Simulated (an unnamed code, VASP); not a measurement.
## AgCl in two plane-wave programs

Wanted: the spread between two codes on one cell, functional and k mesh. The cell is taken from a series of runs on this material, whose earlier steps may have relaxed, scaled, displaced or heated it; both programs get it as it stands.

Method: plane waves, with VASP 6.6.1 beside it; HF with an exact-exchange share of 1, in the unnamed code.

**1. Starting point**

The structure is cubic, space group Fm-3m (No. 225). Conventional cell: a = 5.545 Å, b = 5.545 Å, c = 5.545 Å, α = 90.00°, β = 90.00°, γ = 90.00°. Ag has 6 Cl at 2.77 Å nearest. Nearest to Cl lie 6 Ag at 2.77 Å. Farther neighbours and most contacts between anions are not listed.

Structure file:

```
Ag Cl
1.0
     0.00000    2.77266    2.77266
     2.77266    0.00000    2.77266
     2.77266    2.77266    0.00000
Ag Cl
1 1
Direct
  0.00000 0.00000 0.00000
  0.50000 0.50000 0.50000
```

**2. VASP: single point, HF with an exact-exchange share of 1**

A single point takes one fixed geometry, so differences don't come from the geometry; what else differs is listed under the comparison.

Lines of VASP's logs that name or quote its potential files are left out.

The run reads the wave functions of an earlier VASP run, which isn't shown here.

Input file INCAR:

```
SYSTEM = AgCl
PREC = Accurate
ENCUT = 400
EDIFF = 1E-06
NELM = 100
ISMEAR = 0
SIGMA = 0.01
LREAL = .FALSE.
ALGO = Normal
LHFCALC = .TRUE.
AEXX = 1
GGA = PE
ALDAC = 0
AGGAC = 0
LASPH = .TRUE.
NBANDS = 15
PRECFOCK = Fast
LORBIT = 11
LWAVE = .FALSE.
LCHARG = .FALSE.
KPAR = 8
ISIF = 2
```

Input file POSCAR:

```
AgCl
1.0
    0.0000000000      2.7726629968      2.7726629968
    2.7726629968      0.0000000000      2.7726629968
    2.7726629968      2.7726629968      0.0000000000
Ag Cl
1 1
Direct
    0.0000000000      0.0000000000      0.0000000000
    0.5000000000      0.5000000000      0.5000000000
```

Input file KPOINTS:

```
Automatic mesh
0
Gamma
4 4 4
0 0 0
```

The projector-augmented-wave data sets are Ag and Cl (PBE family, release 64).

Command:

```sh
$ mpirun -np 8 vasp_std
```

Numbers of over 12 decimals in the logs are rounded to 6 here.

The program printed:

```text
[banner, memory and clock lines left out]
running    8 mpi-ranks, on    1 nodes
 distrk:  each k-point on    1 cores,    8 groups
 distr:  one band on    1 cores,    1 groups

 POSCAR found type information on POSCAR AgCl
 POSCAR found :  2 types and       2 ions
|                                                                             |
|           W    W    AA    RRRRR   N    N  II  N    N   GGGG   !!!           |
|           W    W   A  A   R    R  NN   N  II  NN   N  G    G  !!!           |
|           W    W  A    A  R    R  N N  N  II  N N  N  G       !!!           |
|           W WW W  AAAAAA  RRRRR   N  N N  II  N  N N  G  GGG   !            |
|           WW  WW  A    A  R   R   N   NN  II  N   NN  G    G                |
|           W    W  A    A  R    R  N    N  II  N    N   GGGG   !!!           |
|                                                                             |
|     For optimal performance we recommend to set                             |
|       NCORE = 2 up to number-of-cores-per-socket                            |
|     NCORE specifies how many cores store one orbital (NPAR=cpu/NCORE).      |
|     This setting can greatly improve the performance of VASP for DFT.       |
|     The default, NCORE=1 might be grossly inefficient on modern             |
|     multi-core architectures or massively parallel machines. Do your        |
|     Unfortunately you need to use the default for GW and RPA                |
|     calculations (for HF NCORE is supported but not extensively tested      |
|     yet).                                                                   |
|                                                                             |

 LDA part: xc-table for (Slater+PW92), standard interpolation
 found WAVECAR, reading the header
 POSCAR, INCAR and KPOINTS ok, starting setup
 FFT: planning ... GRIDC
 FFT: planning ... GRID_SOFT
 FFT: planning ... GRID
 reading WAVECAR
 the WAVECAR file was read successfully
 initial charge from wavefunction
 entering main loop
       N       E                     dE             d eps       ncg     rms          rms(c)
DAV:   1    -0.112757230688E+02   -0.11276E+02   -0.32840E+00   240   0.237E+01    0.222E+00
DAV:   2    -0.115681530517E+02   -0.29243E+00   -0.65188E-01   240   0.689E+00    0.256E+00
DAV:   3    -0.115557157898E+02    0.12437E-01   -0.85942E-02   247   0.360E+00    0.173E+00
DAV:   4    -0.115434698609E+02    0.12246E-01   -0.35679E-02   254   0.237E+00    0.110E+00
DAV:   5    -0.115416359935E+02    0.18339E-02   -0.11308E-02   254   0.109E+00    0.708E-01
DAV:   6    -0.115414876809E+02    0.14831E-03   -0.23121E-03   254   0.437E-01    0.439E-01
DAV:   7    -0.115414481676E+02    0.39513E-04   -0.56425E-04   254   0.264E-01    0.257E-01
DAV:   8    -0.115414031196E+02    0.45048E-04   -0.18891E-04   254   0.175E-01    0.146E-01
DAV:   9    -0.115413532033E+02    0.49916E-04   -0.48126E-05   254   0.782E-02    0.833E-02
DAV:  10    -0.115413291560E+02    0.24047E-04   -0.28917E-05   254   0.438E-02    0.489E-02
DAV:  11    -0.115413271544E+02    0.20016E-05   -0.21850E-05   247   0.360E-02    0.323E-02
DAV:  12    -0.115413292609E+02   -0.21065E-05   -0.79866E-06   240   0.204E-02    0.232E-02
DAV:  13    -0.115413294250E+02   -0.16408E-06   -0.10175E-06   162   0.722E-03
   1 F= -.11541329E+02 E0= -.11541329E+02  d E =-.643598E-24
```

Parts of OUTCAR (step 2):

```text
ion  position               nearest neighbor table
   1  0.000  0.000  0.000-   2 2.77   2 2.77   2 2.77   2 2.77   2 2.77   2 2.77
   2  0.500  0.500  0.500-   1 2.77   1 2.77   1 2.77   1 2.77   1 2.77   1 2.77

  LATTYP: Found a face centered cubic cell.
 ALAT       =     5.5453259936

 Subroutine GETGRP returns: Found 48 space group operations
 (whereof 48 operations were pure point group operations)

The static configuration has the point symmetry O_h .

 Found      8 irreducible k-points:

   k-points           NKPTS =      8   k-points in BZ     NKDIM =     64   number of bands    NBANDS=     15

   dimension x,y,z NGX =    28 NGY =   28 NGZ =   28
   dimension x,y,z NGXF=    56 NGYF=   56 NGZF=   56

   ENCUT  =  400.0 eV  29.40 Ry    5.42 a.u.   6.39  6.39  6.39*2*pi/ulx,y,z

   NELECT =      18.0000    total number of electrons

 k-points in reciprocal lattice and weights: Automatic mesh
   0.00000000  0.00000000  0.00000000       0.016
   0.25000000  0.00000000  0.00000000       0.125
   0.50000000  0.00000000  0.00000000       0.062
   0.25000000  0.25000000  0.00000000       0.094
   0.50000000  0.25000000  0.00000000       0.375
  -0.25000000  0.25000000  0.00000000       0.188
   0.50000000  0.50000000  0.00000000       0.047
  -0.25000000  0.50000000  0.25000000       0.094

  exchange ACFDT corr.  =         0.00000000  see jH, gK, PRB 81, 115126

 average (electrostatic) potential at core
       1 -45.0958       2 -72.5675

 E-fermi :  -0.5996

 k-point     1 :       0.0000    0.0000    0.0000
  band No.  band energies     occupation
    ...
      5      -4.7509      2.00000
      6      -4.7509      2.00000
      7      -2.7328      2.00000
      8      -2.7328      2.00000
      9      -2.7327      2.00000
     10       9.6955      0.00000
     11      19.8817      0.00000
     12      19.8817      0.00000
     13      19.8817      0.00000
     14      20.8620      0.00000
    ...

 k-point     2 :       0.2500    0.0000    0.0000
  band No.  band energies     occupation
    ...
      5      -4.5886      2.00000
      6      -4.5885      2.00000
      7      -3.4353      2.00000
      8      -1.5397      2.00000
      9      -1.5396      2.00000
     10      11.7322      0.00000
     11      16.8302      0.00000
     12      18.4631      0.00000
     13      18.4631      0.00000
     14      21.8569      0.00000
    ...

 k-point     3 :       0.5000    0.0000    0.0000
  band No.  band energies     occupation
    ...
      5      -4.4087      2.00000
      6      -4.4085      2.00000
      7      -3.4868      2.00000
      8      -0.6692      2.00000
      9      -0.6692      2.00000
     10      12.5648      0.00000
     11      16.7823      0.00000
     12      16.7823      0.00000
     13      16.7890      0.00000
     14      22.9329      0.00000
    ...

  Total        2.3516005      2.3516005      2.3516005     -0.0000000     -0.0000000     -0.0000000
  in kB       88.3797700     88.3797700     88.3797700     -0.0000000     -0.0000000     -0.0000000
  external PRESSURE =      88.3797700 kB  Pullay stress =       0.0000000 kB

  energy-cutoff  :      400.00
  volume of cell :       42.63
      direct lattice vectors                 reciprocal lattice vectors
     0.000000000  2.772662997  2.772662997    -0.180332049  0.180332049  0.180332049
     2.772662997  0.000000000  2.772662997     0.180332049 -0.180332049  0.180332049
     2.772662997  2.772662997  0.000000000     0.180332049  0.180332049 -0.180332049

 POSITION                                       TOTAL-FORCE (eV/Angst)
 -----------------------------------------------------------------------------------
      0.00000      0.00000      0.00000         0.000000     -0.000000     -0.000000
      2.77266      2.77266      2.77266        -0.000000      0.000000      0.000000
 -----------------------------------------------------------------------------------
    total drift:                               -0.000000     -0.000001     -0.000001

  FREE ENERGIE OF THE ION-ELECTRON SYSTEM (eV)
  ---------------------------------------------------
  free  energy   TOTEN  =       -11.5413294250 eV

  energy  without entropy=      -11.5413294250  energy(sigma->0) =      -11.54132942

 total charge
# of ion       s       p       d       tot
------------------------------------------
    1        0.133   0.109   9.582   9.825
    2        1.584   3.621   0.000   5.204
--------------------------------------------------
tot          1.717   3.730   9.582  15.029

[... 3 further parts left out ...]
```

The k-mesh is coarse for unscreened exact exchange, which converges slowly with it.

(Part 1 of 2 ends here.)

[Lines on the potential files, build, host, timing and source positions are cut from VASP's logs without a mark.]

[Logs are printed without paths, hosts, clocks, repeated set-up lines and the standing remarks that a program may print on its own settings, such as how far it seeks lower states.]

[Hosts, paths, dates, database ids (printed as entryN), source tags and the programs' standing remarks are cut or masked in the printed files.]

[VASP runs that did not converge can be left out without a line of their own.]
